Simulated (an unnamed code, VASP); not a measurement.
## TaN: VASP beside the unnamed code

Aim: how closely do two programs agree when they are given the same cell, functional and k mesh? The cell is taken from a series of runs on this material, whose earlier steps may have relaxed, scaled, displaced or heated it; both programs get it as it stands.

Method: plane waves, with VASP 6.6.1 beside it; PBEsol, in the unnamed code.

### Step 1. The starting structure

The structure is orthorhombic, space group Ibam (No. 72). The conventional cell has a = 4.382 Å, b = 8.891 Å, c = 4.307 Å, α = 90.00°, β = 90.00°, γ = 90.00°. Nearest to Ta lie 6 N at 2.17 to 2.24 Å. Nearest to N lie 6 Ta at 2.17 to 2.24 Å. Farther neighbours and most contacts between anions are not listed.

Structure file:

```cif
data_structure
_symmetry_space_group_name_H-M 'Ibam'
_symmetry_Int_Tables_number 72
_cell_length_a 4.3821
_cell_length_b 8.8907
_cell_length_c 4.3073
_cell_angle_alpha 90.000
_cell_angle_beta 90.000
_cell_angle_gamma 90.000
_cell_volume 167.81
loop_
_atom_site_label
_atom_site_type_symbol
_atom_site_symmetry_multiplicity
_atom_site_Wyckoff_symbol
_atom_site_fract_x
_atom_site_fract_y
_atom_site_fract_z
_atom_site_occupancy
Ta1 Ta 8 j 0.26975 0.61187 0.00000 1
N1 N 8 j 0.26989 0.86063 0.00000 1
```

### Step 2. VASP: relaxation of cell and atoms, PBEsol

The relaxed volume is the usual yardstick between codes: in a stiff, nearly cubic crystal its relative difference is about their pressure difference at one cell divided by the bulk modulus.

Lines of VASP's logs that name or quote its potential files are left out.

The input, INCAR:

```
SYSTEM = TaN
PREC = Accurate
ENCUT = 600
EDIFF = 1E-07
NELM = 120
ISMEAR = 1
SIGMA = 0.2
LREAL = .FALSE.
ALGO = Normal
GGA = PS
NBANDS = 40
LASPH = .TRUE.
LORBIT = 11
LWAVE = .FALSE.
LCHARG = .FALSE.
ISIF = 3
IBRION = 2
NSW = 80
EDIFFG = -0.005
GGA_COMPAT = .FALSE.
NELMIN = 4
KPAR = 2
```

The input, POSCAR:

```
TaN
1.0
   -2.1910540000      4.4453740000      2.1536450000
    2.1910540000     -4.4453740000      2.1536450000
    2.1910540000      4.4453740000     -2.1536450000
Ta N
4 4
Direct
    0.6118662627      0.2697524222      0.8816185722
    0.1118662627      0.2302479188      0.3421140688
    0.8881338501      0.7697524222      0.6578861596
    0.3881338501      0.7302479188      0.1183816562
    0.8606299494      0.2698855202      0.1305153569
    0.3606299494      0.2301148208      0.5907446575
    0.1393701634      0.7301148208      0.8694848715
    0.6393701634      0.7698855202      0.4092555709
```

The input, KPOINTS:

```
Automatic mesh
0
Gamma
12 12 12
0 0 0
```

Potentials, in the order of the species: Ta_pv and N (PBE family, release 64).

The run is started by

```sh
$ mpirun -np 2 vasp_std
```

Numbers of over 12 decimals in the logs are rounded to 6 here.

The log of the run:

```text
[banner, memory and clock lines left out]
running    2 mpi-ranks, on    1 nodes
 distrk:  each k-point on    1 cores,    2 groups
 distr:  one band on    1 cores,    1 groups

 POSCAR found type information on POSCAR TaN
 POSCAR found :  2 types and       8 ions
|                                                                             |
|               ----> ADVICE to this user running VASP <----                  |
|                                                                             |
|     You enforced a specific xc type in the INCAR file but a different       |
|     [... a line on the potential file left out ...]
|     I HOPE YOU KNOW WHAT YOU ARE DOING!                                     |
|                                                                             |

 LDA part: xc-table for (Slater+PW92), standard interpolation
 POSCAR, INCAR and KPOINTS ok, starting setup
 FFT: planning ... GRIDC
 FFT: planning ... GRID_SOFT
 FFT: planning ... GRID
 WAVECAR not read
 entering main loop
       N       E                     dE             d eps       ncg     rms          rms(c)
DAV:   1     0.674153351209E+03    0.67415E+03   -0.38310E+04 22400   0.190E+03
DAV:   2    -0.523979621740E+02   -0.72655E+03   -0.70042E+03 25000   0.542E+02
DAV:   3    -0.102742037812E+03   -0.50344E+02   -0.48872E+02 27304   0.132E+02
DAV:   4    -0.104097565874E+03   -0.13555E+01   -0.13314E+01 28192   0.201E+01
DAV:   5    -0.104126057595E+03   -0.28492E-01   -0.28434E-01 27648   0.238E+00    0.497E+01
DAV:   6    -0.937336205565E+02    0.10392E+02   -0.58056E+01 28528   0.378E+01    0.227E+01
DAV:   7    -0.934170875227E+02    0.31653E+00   -0.32309E+00 27064   0.908E+00    0.119E+01
DAV:   8    -0.933318351770E+02    0.85252E-01   -0.43167E-01 26848   0.358E+00    0.906E-01
DAV:   9    -0.933174175915E+02    0.14418E-01   -0.92355E-02 28024   0.131E+00    0.314E-01
DAV:  10    -0.933171730771E+02    0.24451E-03   -0.99267E-03 27808   0.624E-01    0.107E-01
DAV:  11    -0.933169111662E+02    0.26191E-03   -0.10349E-03 27680   0.178E-01    0.266E-02
DAV:  12    -0.933169136241E+02   -0.24579E-05   -0.15380E-04 28704   0.603E-02    0.106E-02
DAV:  13    -0.933169122261E+02    0.13980E-05   -0.15363E-05 28624   0.200E-02    0.282E-03
DAV:  14    -0.933169117223E+02    0.50376E-06   -0.80767E-07 26312   0.557E-03    0.988E-04
DAV:  15    -0.933169115699E+02    0.15243E-06   -0.66775E-08 17584   0.148E-03    0.542E-04
DAV:  16    -0.933169115640E+02    0.58380E-08   -0.21916E-08 17040   0.116E-03
   1 F= -.93316912E+02 E0= -.93316536E+02  d E =-.933169E+02
[... from here on, the cycles between the ionic steps are left out ...]
   2 F= -.93313016E+02 E0= -.93312691E+02  d E =0.389553E-02
   3 F= -.93317843E+02 E0= -.93317482E+02  d E =-.931113E-03
   6 F= -.93317995E+02 E0= -.93317692E+02  d E =-.692026E-04
   7 F= -.93318015E+02 E0= -.93317734E+02  d E =-.887976E-04
   8 F= -.93318080E+02 E0= -.93317834E+02  d E =-.652402E-04
   9 F= -.93318210E+02 E0= -.93318072E+02  d E =-.195378E-03
  10 F= -.93318180E+02 E0= -.93318261E+02  d E =-.164789E-03
  11 F= -.93318243E+02 E0= -.93318191E+02  d E =-.227720E-03
  12 F= -.93318292E+02 E0= -.93318281E+02  d E =-.495680E-04
  13 F= -.93318362E+02 E0= -.93318469E+02  d E =-.118932E-03
  14 F= -.93318410E+02 E0= -.93318580E+02  d E =-.478978E-04
  15 F= -.93318410E+02 E0= -.93318582E+02  d E =-.479515E-04
 curvature:  -1.57 expect dE=-0.374E-04 dE for cont linesearch -0.312E-08
 trial: gam= 0.19292 g(F)=  0.751E-05 g(S)=  0.163E-04 ort =-0.151E-05 (trialstep = 0.503E+00)
 search vector abs. value=  0.658E-04
 bond charge predicted
       N       E                     dE             d eps       ncg     rms          rms(c)
DAV:   1    -0.933184177247E+02   -0.80262E-05   -0.27371E-03 22448   0.333E-01    0.279E-02
DAV:   2    -0.933184205212E+02   -0.27964E-05   -0.15056E-04 26744   0.725E-02    0.142E-02
DAV:   3    -0.933184165708E+02    0.39504E-05   -0.90130E-06 27480   0.185E-02    0.368E-03
DAV:   4    -0.933184165143E+02    0.56443E-07   -0.95021E-07 27800   0.573E-03
  16 F= -.93318417E+02 E0= -.93318604E+02  d E =-.684494E-05
 trial-energy change:   -0.000007  1 .order   -0.000007   -0.000012   -0.000002
 step:   0.6034(harm=  0.6034)  dis= 0.00034  next Energy=   -93.318417 (dE=-0.708E-05)
 reached required accuracy - stopping structural energy minimisation
```

Parts of OUTCAR (step 2):

```text
ion  position               nearest neighbor table
   1  0.612  0.270  0.882-   7 2.17   7 2.17   8 2.20   8 2.21   5 2.21   6 2.24   4 2.83   3 2.93
                             3 2.93   2 2.95   2 2.95   4 3.09   2 3.20   2 3.20   4 3.27   4 3.27
   2  0.112  0.230  0.342-   8 2.17   8 2.17   7 2.20   7 2.21   6 2.21   5 2.24   3 2.83   4 2.93
                             4 2.93   1 2.95   1 2.95   3 3.09   1 3.20   1 3.20   3 3.27   3 3.27
   3  0.888  0.770  0.658-   6 2.17   6 2.17   5 2.20   5 2.21   8 2.21   7 2.24   2 2.83   1 2.93
                             1 2.93   4 2.95   4 2.95   2 3.09   4 3.20   4 3.20   2 3.27   2 3.27
   4  0.388  0.730  0.118-   5 2.17   5 2.17   6 2.20   6 2.21   7 2.21   8 2.24   1 2.83   2 2.93
                             2 2.93   3 2.95   3 2.95   1 3.09   3 3.20   3 3.20   1 3.27   1 3.27
   5  0.861  0.270  0.131-   4 2.17   4 2.17   3 2.20   3 2.21   1 2.21   2 2.24
   6  0.361  0.230  0.591-   3 2.17   3 2.17   4 2.20   4 2.21   2 2.21   1 2.24
   7  0.139  0.730  0.869-   1 2.17   1 2.17   2 2.20   2 2.21   4 2.21   3 2.24
   8  0.639  0.770  0.409-   2 2.17   2 2.17   1 2.20   1 2.21   3 2.21   4 2.24

  LATTYP: Found a body centered orthorhombic cell.
 ALAT       =     4.3072900000
 B/A-ratio  =     1.0173700865
 C/A-ratio  =     2.0641164166

 Subroutine GETGRP returns: Found  8 space group operations
 (whereof  4 operations were pure point group operations)

The static configuration has the point symmetry C_2h.
 The point group associated with its full space group is D_2h.

 Found    280 irreducible k-points:

   k-points           NKPTS =    280   k-points in BZ     NKDIM =    280   number of bands    NBANDS=     40

   dimension x,y,z NGX =    48 NGY =   48 NGZ =   48
   dimension x,y,z NGXF=    96 NGYF=   96 NGZF=   96

   ENCUT  =  600.0 eV  44.10 Ry    6.64 a.u.  10.79 10.79 10.79*2*pi/ulx,y,z

   NELECT =      64.0000    total number of electrons

 k-points in reciprocal lattice and weights: Automatic mesh
   0.00000000  0.00000000  0.00000000       0.001
   0.08333333 -0.00000000  0.00000000       0.002
   0.16666667  0.00000000 -0.00000000       0.002
   0.25000000  0.00000000  0.00000000       0.002
   0.33333333  0.00000000 -0.00000000       0.002
   0.41666667  0.00000000  0.00000000       0.002
   0.50000000  0.00000000  0.00000000       0.001
   0.00000000  0.08333333  0.00000000       0.002
   0.08333333  0.08333333  0.00000000       0.005
[...]
-0.41666667 -0.41666667  0.41666667       0.001
   0.50000000  0.50000000  0.50000000       0.001

 average (electrostatic) potential at core
       1 -34.4815       2 -34.4815       3 -34.4815       4 -34.4815       5 -61.1866
       6 -61.1866       7 -61.1866       8 -61.1866

 E-fermi :   9.0531

 k-point     1 :       0.0000    0.0000    0.0000
  band No.  band energies     occupation
    ...
     30       7.2342      2.00000
     31       7.2849      2.00000
     32       7.4532      2.00000
     33       7.5764      2.00000
     34       7.6672      2.00000
     35       9.7995     -0.00000
     36       9.8510     -0.00000
     37      10.8494     -0.00000
     38      10.9997     -0.00000
     39      11.3864     -0.00000
    ...

 k-point     2 :       0.0833   -0.0000    0.0000
  band No.  band energies     occupation
    ...
     30       7.2673      2.00000
     31       7.4216      2.00000
     32       7.4999      2.00000
     33       7.6492      2.00000
     34       7.7153      2.00000
     35       9.9017     -0.00000
     36      10.0726     -0.00000
     37      10.9421     -0.00000
     38      11.2850     -0.00000
     39      11.3139     -0.00000
    ...

 k-point     3 :       0.1667    0.0000   -0.0000
  band No.  band energies     occupation
    ...
     30       7.2148      2.00000
     31       7.5277      2.00000
     32       7.6447      2.00000
     33       7.9530      2.00000
     34       8.1169      2.00000
     35      10.0864     -0.00000
     36      10.4996     -0.00000
     37      11.1770     -0.00000
     38      11.2745     -0.00000
     39      12.1640     -0.00000
    ...

  Total       -0.0027080     -0.0024900     -0.0005252      0.0000000      0.0000000      0.0000000
  in kB       -0.0515476     -0.0473973     -0.0099974      0.0000000      0.0000000      0.0000000
  external PRESSURE =      -0.0363141 kB  Pullay stress =       0.0000000 kB

  energy-cutoff  :      600.00
  volume of cell :       84.17
      direct lattice vectors                 reciprocal lattice vectors
    -2.197800178  4.440583052  2.156078368     0.000000000  0.112597826  0.231902517
     2.197800178 -4.440583052  2.156078368     0.227500209  0.000000000  0.231902517
     2.197800178  4.440583052 -2.156078368     0.227500209  0.112597826  0.000000000

 POSITION                                       TOTAL-FORCE (eV/Angst)
 -----------------------------------------------------------------------------------
      1.19545      5.43873      0.00000        -0.000876      0.002915     -0.000000
      1.00235      0.99815      0.00000         0.000876      0.002915      0.000000
      1.19545      3.44244      2.15608        -0.000876     -0.002915     -0.000000
      1.00235     -0.99815      2.15608         0.000876     -0.002915      0.000000
     -1.00159      3.20897      2.15608        -0.002071      0.000893      0.000000
      1.00159      3.20897      0.00000         0.002071      0.000893     -0.000000
      3.19939      1.23161      0.00000         0.002071     -0.000893      0.000000
      1.19621      1.23161      2.15608        -0.002071     -0.000893      0.000000
 -----------------------------------------------------------------------------------
    total drift:                               -0.000704      0.000161     -0.000356

  FREE ENERGIE OF THE ION-ELECTRON SYSTEM (eV)
  ---------------------------------------------------
  free  energy   TOTEN  =       -93.3184165143 eV

  energy  without entropy=      -93.3189801675  energy(sigma->0) =      -93.31860440

 reached required accuracy - stopping structural energy minimisation

 total charge
# of ion       s       p       d       tot
------------------------------------------
    1        0.285   6.236   2.478   8.999
    2        0.285   6.236   2.478   8.999
    3        0.285   6.236   2.478   8.999
    4        0.285   6.236   2.478   8.999
    5        1.220   2.521   0.000   3.740
    6        1.220   2.521   0.000   3.740
    7        1.220   2.521   0.000   3.740
    8        1.220   2.521   0.000   3.740
--------------------------------------------------
tot          6.021  35.026   9.911  50.958

[... 3 further parts left out ...]
```

CONTCAR:

```
TaN
   1.00000000000000
    -2.1978001778863718    4.4405830523732384    2.1560783676621202
     2.1978001778863718   -4.4405830523732384    2.1560783676621202
     2.1978001778863718    4.4405830523732384   -2.1560783676621202
  Ta              N
     4     4
Direct
     0.6123892653313255    0.2719659326846200    0.8843550853159452
     0.1123892653313256    0.2280344083153834    0.3404235609467084
     0.8876108474686696    0.7719659326846200    0.6595766674532892
     0.3876108474686695    0.7280344083153834    0.1156451430840525
     0.8613236370310496    0.2721374628626609    0.1334609871937099
     0.3613236370310495    0.2278628781373354    0.5891864024683844
     0.1386764757689528    0.7278628781373355    0.8665392412062876
     0.6386764757689526    0.7721374628626607    0.4108138259316131
```

The PAW data sets were made with PBE, which is usual practice but a small mismatch for other functionals. The run keeps the 8 symmetry operations of its start, so it cannot find a distortion of lower symmetry.

[end of part 1 of 2]

[Lines on the potential files, build, host, timing and source positions are cut from VASP's logs without a mark.]

[Logs are printed without paths, hosts, clocks, repeated set-up lines and the standing remarks that a program may print on its own settings, such as how far it seeks lower states.]

[Hosts, paths, dates, database ids (printed as entryN), source tags and the programs' standing remarks are cut or masked in the printed files.]

[VASP runs that did not converge can be left out without a line of their own.]
